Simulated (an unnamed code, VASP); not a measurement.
# WS2 in two plane-wave programs, part 2 of 2

Aim: how closely do two programs agree when they are given the same cell, functional and k mesh? The cell is taken from a series of runs on this material, whose earlier steps may have relaxed, scaled, displaced or heated it; both programs get it as it stands.

VASP 6.6.1 and the unnamed code.

So far: The starting structure; the unnamed code: zone-centre phonons, PBEsol.

### Step 3. VASP: zone-centre phonons, PBEsol

Level of this step: PBEsol, no spin polarisation; plane waves and PAW (W, S) (VASP).

The same cell, functional and mesh now go to VASP, with its own data sets.

Lines of VASP's logs that name or quote its potential files are left out.

INCAR reads:

```
SYSTEM = WS2
PREC = Accurate
ENCUT = 600
EDIFF = 1E-08
NELM = 120
ISMEAR = 0
SIGMA = 0.01
LREAL = .FALSE.
ALGO = Normal
GGA = PS
NBANDS = 15
LASPH = .TRUE.
LORBIT = 11
LWAVE = .FALSE.
LCHARG = .FALSE.
ISIF = 2
IBRION = 8
GGA_COMPAT = .FALSE.
EFERMI = MIDGAP
KPAR = 2
```

POSCAR reads:

```
WS2
1.0
    3.1458919227      0.0000000000      0.0000000000
   -1.5729459614      2.7244223226      0.0000000000
    0.0000000000      0.0000000000     17.2074729095
W S
1 2
Direct
    0.0000000000      0.0000000000      0.0000000000
    0.3333333333      0.6666666667      0.9089436871
    0.3333333333      0.6666666667      0.0910563129
```

KPOINTS reads:

```
Automatic mesh
0
Gamma
12 12 2
0 0 0
```

Potentials, in the order of the species: W and S (PBE family, release 64).

The run is started by

```bash
mpirun -np 2 vasp_std
```

Numbers of over 12 decimals in the logs are rounded to 6 here.

What it wrote:

```text
[banner, memory and clock lines left out]
running    2 mpi-ranks, on    1 nodes
 distrk:  each k-point on    1 cores,    2 groups
 distr:  one band on    1 cores,    1 groups

 POSCAR found type information on POSCAR W S
 POSCAR found :  2 types and       3 ions
|                                                                             |
|               ----> ADVICE to this user running VASP <----                  |
|                                                                             |
|     You enforced a specific xc type in the INCAR file but a different       |
|     [... a line on the potential file left out ...]
|     I HOPE YOU KNOW WHAT YOU ARE DOING!                                     |
|                                                                             |

 LDA part: xc-table for (Slater+PW92), standard interpolation
 POSCAR, INCAR and KPOINTS ok, starting setup
 FFT: planning ... GRIDC
 FFT: planning ... GRID_SOFT
 FFT: planning ... GRID
 WAVECAR not read
 entering main loop
       N       E                     dE             d eps       ncg     rms          rms(c)
DAV:   1     0.123367790570E+03    0.12337E+03   -0.70491E+03  1140   0.102E+03
DAV:   2    -0.131893099702E+02   -0.13656E+03   -0.12690E+03  1741   0.206E+02
DAV:   3    -0.263879998252E+02   -0.13199E+02   -0.13051E+02  1596   0.690E+01
DAV:   4    -0.266505931383E+02   -0.26259E+00   -0.26196E+00  1492   0.114E+01
DAV:   5    -0.266582514608E+02   -0.76583E-02   -0.76576E-02  1614   0.186E+00    0.291E+01
DAV:   6    -0.255335960581E+02    0.11247E+01   -0.29094E+00  1724   0.124E+01    0.127E+01
DAV:   7    -0.253811612148E+02    0.15243E+00   -0.10224E+00  1427   0.795E+00    0.596E+00
DAV:   8    -0.253134579780E+02    0.67703E-01   -0.14824E-01  1469   0.337E+00    0.950E-01
DAV:   9    -0.253117781934E+02    0.16798E-02   -0.26460E-02  1616   0.113E+00    0.463E-01
DAV:  10    -0.253101074018E+02    0.16708E-02   -0.75464E-03  1504   0.613E-01    0.198E-01
DAV:  11    -0.253100782862E+02    0.29116E-04   -0.60067E-04  1518   0.200E-01    0.716E-02
DAV:  12    -0.253098774090E+02    0.20088E-03   -0.32209E-04  1497   0.114E-01    0.472E-02
DAV:  13    -0.253098493659E+02    0.28043E-04   -0.55461E-05  1476   0.460E-02    0.223E-02
DAV:  14    -0.253099480274E+02   -0.98661E-04   -0.36754E-05  1287   0.326E-02    0.317E-02
DAV:  15    -0.253099706632E+02   -0.22636E-04   -0.92548E-06  1399   0.175E-02    0.633E-03
DAV:  16    -0.253100237710E+02   -0.53108E-04   -0.12838E-05  1469   0.135E-02    0.993E-03
DAV:  17    -0.253100413665E+02   -0.17596E-04   -0.62282E-07  1654   0.482E-03    0.284E-03
DAV:  18    -0.253100915517E+02   -0.50185E-04   -0.39907E-06  1343   0.632E-03    0.116E-03
DAV:  19    -0.253100980521E+02   -0.65004E-05   -0.22259E-07  1542   0.199E-03    0.132E-03
DAV:  20    -0.253101073875E+02   -0.93353E-05   -0.80166E-07  1301   0.245E-03    0.635E-04
DAV:  21    -0.253101082075E+02   -0.82003E-06   -0.36882E-08  1412   0.695E-04    0.324E-04
DAV:  22    -0.253101086210E+02   -0.41355E-06   -0.15758E-08  1068   0.316E-04    0.920E-05
DAV:  23    -0.253101086828E+02   -0.61705E-07   -0.15456E-09  1186   0.127E-04    0.397E-05
DAV:  24    -0.253101086910E+02   -0.82368E-08   -0.27896E-10  1060   0.810E-05
   1 F= -.25310109E+02 E0= -.25310109E+02  d E =0.000000E+00
 Linear response reoptimize wavefunctions to high precision
DAV:   1    -0.253101086940E+02   -0.30368E-08   -0.73807E-11  1172   0.377E-05
DAV:   2    -0.253101086940E+02    0.50022E-11   -0.53222E-12  1137   0.148E-05
 Linear response DOF=           4
 Linear response progress:
  Degree of freedom:   1/  4
       N       E                     dE             d eps       ncg     rms          rms(c)
RMM:   1    -0.113824174114E+00   -0.11382E+00   -0.10498E-01  8475   0.180E+00
RMM:   2    -0.108833898933E+00    0.49903E-02   -0.34592E-03  7012   0.372E-01    0.191E-01
RMM:   3    -0.108209734431E+00    0.62416E-03   -0.35511E-04  7002   0.104E-01    0.113E-01
RMM:   4    -0.107997807743E+00    0.21193E-03   -0.41636E-04  6970   0.122E-01    0.153E-02
RMM:   5    -0.108036930092E+00   -0.39122E-04   -0.71417E-06  7783   0.171E-02    0.360E-03
RMM:   6    -0.108044631174E+00   -0.77011E-05   -0.33213E-07  7671   0.315E-03    0.608E-04
RMM:   7    -0.108042566621E+00    0.20646E-05    0.77508E-08  8079   0.778E-04    0.194E-04
RMM:   8    -0.108041441831E+00    0.11248E-05    0.13135E-07  7977   0.263E-04    0.551E-05
RMM:   9    -0.108041356929E+00    0.84902E-07   -0.93019E-08  8322   0.916E-05    0.286E-05
RMM:  10    -0.108041391598E+00   -0.34669E-07   -0.44958E-08  7970   0.644E-05    0.377E-06
RMM:  11    -0.108041409127E+00   -0.17529E-07   -0.12962E-08  8570   0.392E-05    0.209E-06
RMM:  12    -0.108041414515E+00   -0.53880E-08   -0.13367E-09  8065   0.355E-05    0.496E-07
 first order change of Fermi-energy  -0.16754E-03
 force on displaced ion       1 direction 1 : -22.385  -0.001   0.000
 Linear response progress:
  Degree of freedom:   2/  4
       N       E                     dE             d eps       ncg     rms          rms(c)
RMM:   1    -0.169325492963E+00   -0.16933E+00   -0.17345E-01  2561   0.203E+00
RMM:   2    -0.149799851892E+00    0.19526E-01   -0.66290E-03  1830   0.566E-01    0.202E-01
RMM:   3    -0.149015006907E+00    0.78484E-03   -0.60177E-04  1906   0.146E-01    0.120E-01
RMM:   4    -0.148861462423E+00    0.15354E-03   -0.38236E-04  1851   0.112E-01    0.455E-02
RMM:   5    -0.148963368172E+00   -0.10191E-03   -0.34366E-05  1955   0.355E-02    0.169E-02
RMM:   6    -0.149016513564E+00   -0.53145E-04   -0.96892E-06  1882   0.169E-02    0.397E-03
RMM:   7    -0.149004024279E+00    0.12489E-04   -0.10097E-07  2005   0.291E-03    0.165E-03
RMM:   8    -0.149004590620E+00   -0.56634E-06   -0.22970E-08  1929   0.110E-03    0.470E-04
RMM:   9    -0.149004884747E+00   -0.29413E-06   -0.16476E-08  2043   0.290E-04    0.174E-04
RMM:  10    -0.149004747582E+00    0.13717E-06   -0.27570E-08  1951   0.240E-04    0.732E-05
RMM:  11    -0.149004603128E+00    0.14445E-06   -0.52247E-08  2100   0.339E-04    0.996E-05
RMM:  12    -0.149004671434E+00   -0.68306E-07   -0.18164E-08  2186   0.151E-04    0.319E-05
RMM:  13    -0.149004794831E+00   -0.12340E-06    0.11251E-07  2262   0.181E-04    0.668E-05
RMM:  14    -0.149004808205E+00   -0.13374E-07    0.10493E-07  2143   0.712E-05    0.164E-05
RMM:  15    -0.149004782466E+00    0.25739E-07    0.17802E-08  2258   0.891E-05    0.702E-06
RMM:  16    -0.149004786807E+00   -0.43415E-08    0.35954E-08  2197   0.520E-05    0.333E-06
 first order change of Fermi-energy  -0.35528E-04
 force on displaced ion       1 direction 3 :   0.000  -0.000 -33.865
 Linear response progress:
  Degree of freedom:   3/  4
       N       E                     dE             d eps       ncg     rms          rms(c)
RMM:   1    -0.934528018523E-01   -0.93453E-01    0.52546E-03 10643   0.208E+00
RMM:   2    -0.921702897881E-01    0.12825E-02   -0.22778E-03  7193   0.382E-01    0.129E-01
RMM:   3    -0.923766565148E-01   -0.20637E-03   -0.11418E-04  7366   0.686E-02    0.750E-02
RMM:   4    -0.926650303058E-01   -0.28837E-03   -0.72468E-05  7571   0.456E-02    0.137E-02
RMM:   5    -0.926054328645E-01    0.59597E-04   -0.34216E-06  7963   0.110E-02    0.501E-03
RMM:   6    -0.925840372476E-01    0.21396E-04   -0.30792E-07  8066   0.319E-03    0.237E-03
RMM:   7    -0.925934177378E-01   -0.93805E-05    0.56975E-08  7862   0.132E-03    0.552E-04
RMM:   8    -0.925923482613E-01    0.10695E-05    0.61996E-07  8255   0.332E-04    0.150E-04
RMM:   9    -0.925917761537E-01    0.57211E-06    0.60225E-08  8264   0.129E-04    0.787E-05
RMM:  10    -0.925917533804E-01    0.22773E-07    0.39691E-08  8348   0.761E-05    0.510E-06
RMM:  11    -0.925917728939E-01   -0.19514E-07    0.14240E-07  8715   0.605E-05    0.310E-06
RMM:  12    -0.925917696017E-01    0.32922E-08    0.90456E-08  8355   0.576E-05    0.734E-07
 first order change of Fermi-energy   0.80494E-04
 force on displaced ion       2 direction 1 : -10.805   0.000  -0.000
 Linear response progress:
  Degree of freedom:   4/  4
       N       E                     dE             d eps       ncg     rms          rms(c)
RMM:   1    -0.157741358446E+00   -0.15774E+00    0.17958E-02  2659   0.217E+00
RMM:   2    -0.154199364108E+00    0.35420E-02   -0.32819E-03  1847   0.433E-01    0.365E-01
RMM:   3    -0.154101414097E+00    0.97950E-04   -0.42652E-04  1910   0.128E-01    0.265E-01
RMM:   4    -0.154239597754E+00   -0.13818E-03   -0.25513E-04  1936   0.769E-02    0.503E-02
RMM:   5    -0.154239005728E+00    0.59203E-06   -0.84210E-05  1900   0.473E-02    0.170E-02
RMM:   6    -0.154233322927E+00    0.56828E-05   -0.36565E-06  1958   0.119E-02    0.445E-03
RMM:   7    -0.154232657570E+00    0.66536E-06   -0.25239E-07  2027   0.290E-03    0.242E-03
RMM:   8    -0.154235774615E+00   -0.31170E-05   -0.13827E-08  2030   0.721E-04    0.140E-03
RMM:   9    -0.154243109660E+00   -0.73350E-05   -0.36832E-08  1946   0.991E-04    0.511E-04
RMM:  10    -0.154244914967E+00   -0.18053E-05   -0.23847E-09  2064   0.393E-04    0.522E-04
RMM:  11    -0.154247768240E+00   -0.28533E-05   -0.50069E-08  2162   0.633E-04    0.106E-04
RMM:  12    -0.154249026163E+00   -0.12579E-05    0.13645E-08  2158   0.277E-04    0.780E-05
RMM:  13    -0.154249531644E+00   -0.50548E-06    0.15785E-07  2193   0.221E-04    0.663E-05
RMM:  14    -0.154249410642E+00    0.12100E-06    0.28687E-08  2240   0.169E-04    0.500E-05
RMM:  15    -0.154249529522E+00   -0.11888E-06   -0.17822E-07  2259   0.146E-04    0.178E-05
RMM:  16    -0.154249511624E+00    0.17898E-07    0.62697E-08  2259   0.114E-04    0.669E-06
RMM:  17    -0.154249512591E+00   -0.96665E-09   -0.44806E-08  2150   0.670E-05    0.423E-06
 first order change of Fermi-energy  -0.13980E+01
 force on displaced ion       2 direction 3 :  -0.000   0.000 -18.886
 Linear response finished
```

OUTCAR, selected parts (step 3):

```text
ion  position               nearest neighbor table
   1  0.000  0.000  0.000-   2 2.40   3 2.40   2 2.40   3 2.40   2 2.40   3 2.40
   2  0.333  0.667  0.909-   1 2.40   1 2.40   1 2.40
   3  0.333  0.667  0.091-   1 2.40   1 2.40   1 2.40

  LATTYP: Found a hexagonal cell.
 ALAT       =     3.1458919227
 C/A-ratio  =     5.4698232909

 Subroutine GETGRP returns: Found 12 space group operations
 (whereof 12 operations were pure point group operations)

The static configuration has the point symmetry D_3h.

 Found     38 irreducible k-points:

   k-points           NKPTS =     38   k-points in BZ     NKDIM =     38   number of bands    NBANDS=     15

   dimension x,y,z NGX =    28 NGY =   28 NGZ =  140
   dimension x,y,z NGXF=    56 NGYF=   56 NGZF=  280

   ENCUT  =  600.0 eV  44.10 Ry    6.64 a.u.   6.28  6.28 34.37*2*pi/ulx,y,z

   NELECT =      18.0000    total number of electrons

 k-points in reciprocal lattice and weights: Automatic mesh
   0.00000000  0.00000000  0.00000000       0.003
   0.08333333 -0.00000000  0.00000000       0.021
   0.16666667 -0.00000000  0.00000000       0.021
   0.25000000 -0.00000000  0.00000000       0.021
   0.33333333  0.00000000  0.00000000       0.021
   0.41666667 -0.00000000  0.00000000       0.021
   0.50000000 -0.00000000  0.00000000       0.010
   0.08333333  0.08333333  0.00000000       0.021
   0.16666667  0.08333333  0.00000000       0.042
[...]
0.33333333  0.25000000  0.50000000       0.042
   0.33333333  0.33333333  0.50000000       0.007

 average (electrostatic) potential at core
       1 -46.8866       2 -93.0324       3 -93.0324

  Total       -0.1432301     -0.1432301     -0.0760470      0.0000000     -0.0000000      0.0000000
  in kB       -1.5559995     -1.5559995     -0.8261475      0.0000000     -0.0000000      0.0000000
  external PRESSURE =      -1.3127155 kB  Pullay stress =       0.0000000 kB

  energy-cutoff  :      600.00
  volume of cell :      147.48
      direct lattice vectors                 reciprocal lattice vectors
     3.145891923  0.000000000  0.000000000     0.317874874  0.183525144  0.000000000
    -1.572945961  2.724422323  0.000000000     0.000000000  0.367050289  0.000000000
     0.000000000  0.000000000 17.207472910     0.000000000  0.000000000  0.058114286

 POSITION                                       TOTAL-FORCE (eV/Angst)
 -----------------------------------------------------------------------------------
      0.00000      0.00000      0.00000         0.000000     -0.000000      0.000000
     -0.00000      1.81628     15.64062         0.000000      0.000000      0.021516
     -0.00000      1.81628      1.56685        -0.000000      0.000000     -0.021516
 -----------------------------------------------------------------------------------
    total drift:                                0.000000     -0.000000     -0.000000

 Eigenvectors and eigenvalues of the dynamical matrix
 ----------------------------------------------------

   1 f  =   13.192629 THz    82.891733 2PiTHz  440.058737 cm-1    54.560305 meV
             X         Y         Z           dx          dy          dz
      0.000000  0.000000  0.000000    -0.000000    0.000000   -0.508588
     -0.000000  1.816282 15.640624     0.000000   -0.000000    0.608826
     -0.000000  1.816282  1.566849     0.000000    0.000000    0.608826

   2 f  =   12.604166 THz    79.194313 2PiTHz  420.429736 cm-1    52.126620 meV
             X         Y         Z           dx          dy          dz
      0.000000  0.000000  0.000000    -0.000000   -0.000000    0.000000
     -0.000000  1.816282 15.640624     0.000000   -0.000000    0.707107
     -0.000000  1.816282  1.566849     0.000000    0.000000   -0.707107

   3 f  =   10.726104 THz    67.394099 2PiTHz  357.784317 cm-1    44.359582 meV
             X         Y         Z           dx          dy          dz
      0.000000  0.000000  0.000000    -0.417298    0.290702   -0.000000
     -0.000000  1.816282 15.640624     0.499565   -0.348012   -0.000000
     -0.000000  1.816282  1.566849     0.499565   -0.348012    0.000000

   4 f  =   10.726104 THz    67.394099 2PiTHz  357.784317 cm-1    44.359582 meV
             X         Y         Z           dx          dy          dz
      0.000000  0.000000  0.000000     0.290702    0.417298    0.000000
     -0.000000  1.816282 15.640624    -0.348012   -0.499565    0.000000
     -0.000000  1.816282  1.566849    -0.348012   -0.499565   -0.000000

   5 f  =    8.911607 THz    55.993275 2PiTHz  297.259196 cm-1    36.855427 meV
             X         Y         Z           dx          dy          dz
      0.000000  0.000000  0.000000     0.000000   -0.000000   -0.000000
     -0.000000  1.816282 15.640624     0.580207   -0.404178    0.000000
     -0.000000  1.816282  1.566849    -0.580207    0.404178   -0.000000

   6 f  =    8.911607 THz    55.993275 2PiTHz  297.259196 cm-1    36.855427 meV
             X         Y         Z           dx          dy          dz
      0.000000  0.000000  0.000000     0.000000   -0.000000   -0.000000
     -0.000000  1.816282 15.640624     0.404178    0.580207    0.000000
     -0.000000  1.816282  1.566849    -0.404178   -0.580207   -0.000000

   7 f/i=    0.000361 THz     0.002270 2PiTHz    0.012051 cm-1     0.001494 meV
             X         Y         Z           dx          dy          dz
      0.000000  0.000000  0.000000     0.362940   -0.780788   -0.000000
     -0.000000  1.816282 15.640624     0.151586   -0.326105   -0.000000
     -0.000000  1.816282  1.566849     0.151586   -0.326105   -0.000000

   8 f/i=    0.000361 THz     0.002270 2PiTHz    0.012051 cm-1     0.001494 meV
             X         Y         Z           dx          dy          dz
      0.000000  0.000000  0.000000    -0.780788   -0.362940   -0.000000
     -0.000000  1.816282 15.640624    -0.326105   -0.151586   -0.000000
     -0.000000  1.816282  1.566849    -0.326105   -0.151586   -0.000000

   9 f/i=    0.000697 THz     0.004377 2PiTHz    0.023239 cm-1     0.002881 meV
             X         Y         Z           dx          dy          dz
      0.000000  0.000000  0.000000     0.000000    0.000000   -0.861010
     -0.000000  1.816282 15.640624     0.000000    0.000000   -0.359626
     -0.000000  1.816282  1.566849     0.000000    0.000000   -0.359626

 ELASTIC MODULI CONTR FROM IONIC RELAXATION (kBar)
 Direction    XX          YY          ZZ          XY          YZ          ZX
 --------------------------------------------------------------------------------
 XX        -181.1606   -134.1985   -419.0354      0.0000     -0.0000     -0.0000
 YY        -134.1985   -181.1606   -419.0354      0.0000     -0.0000      0.0000
 ZZ        -419.0354   -419.0354  -1113.5920      0.0000     -0.0000      0.0000
 XY           0.0000      0.0000      0.0000    -23.4810     -0.0000     -0.0000
 YZ          -0.0000     -0.0000     -0.0000     -0.0000   -577.9218      0.0000
 ZX          -0.0000      0.0000      0.0000     -0.0000      0.0000   -489.5153
 --------------------------------------------------------------------------------
```

### Step 4. Comparison

Known differences besides the potentials themselves: fixed occupations in the unnamed code, narrow Gaussian smearing in VASP; VASP's run holds the zone centre alone; the data sets hold 26 valence electrons in the unnamed code (on its PAW soft_1 files) and 18 in VASP; the cutoff is 420 eV in the unnamed code and 600 eV in VASP; the unnamed code makes its cores anew for this functional, VASP keeps those of its PBE data sets. Total energies have different zeros and are not compared.

Compared:

```csv
quantity,unnamed code,VASP,difference
optical mode 1 to 2 (cm⁻¹),295.3,297.3,-0.65 %
optical mode 3 to 4 (cm⁻¹),355.6,357.8,-0.62 %
optical mode 5 (cm⁻¹),416.2,420.4,-1.00 %
optical mode 6 (cm⁻¹),437.8,440.1,-0.50 %
```

Modes are paired by rising frequency, not by their patterns, so a pair may set unlike modes beside each other; they are those without the splitting of longitudinal modes.

### Step 5. Summary of results

| Quantity | Value |
| --- | --- |
| r.m.s. difference of the optical zone-centre modes, each program's sorted by frequency (zone-centre phonons, PBEsol) | 2.6 cm⁻¹ |
| difference in optical mode 5 (zone-centre phonons, PBEsol) | -1.0 % |

In words: The r.m.s. difference of the optical zone-centre modes, each program's sorted by frequency is 2.6 cm⁻¹ (zone-centre phonons, PBEsol). The data sets hold unlike numbers of valence electrons (26 in the unnamed code and 18 in VASP), so part of the differences may come from the potentials. Among the rows given in per cent, the largest difference of the zone-centre phonons, PBEsol pair is in optical mode 5, -1.0 %. Such differences can come from data sets, numerical settings and the points named under the comparisons, not from the functional's error against experiment.

[Lines on the potential files, build, host, timing and source positions are cut from VASP's logs without a mark.]

[Logs are printed without paths, hosts, clocks, repeated set-up lines and the standing remarks that a program may print on its own settings, such as how far it seeks lower states.]

[Hosts, paths, dates, database ids (printed as entryN), source tags and the programs' standing remarks are cut or masked in the printed files.]

[VASP runs that did not converge can be left out without a line of their own.]
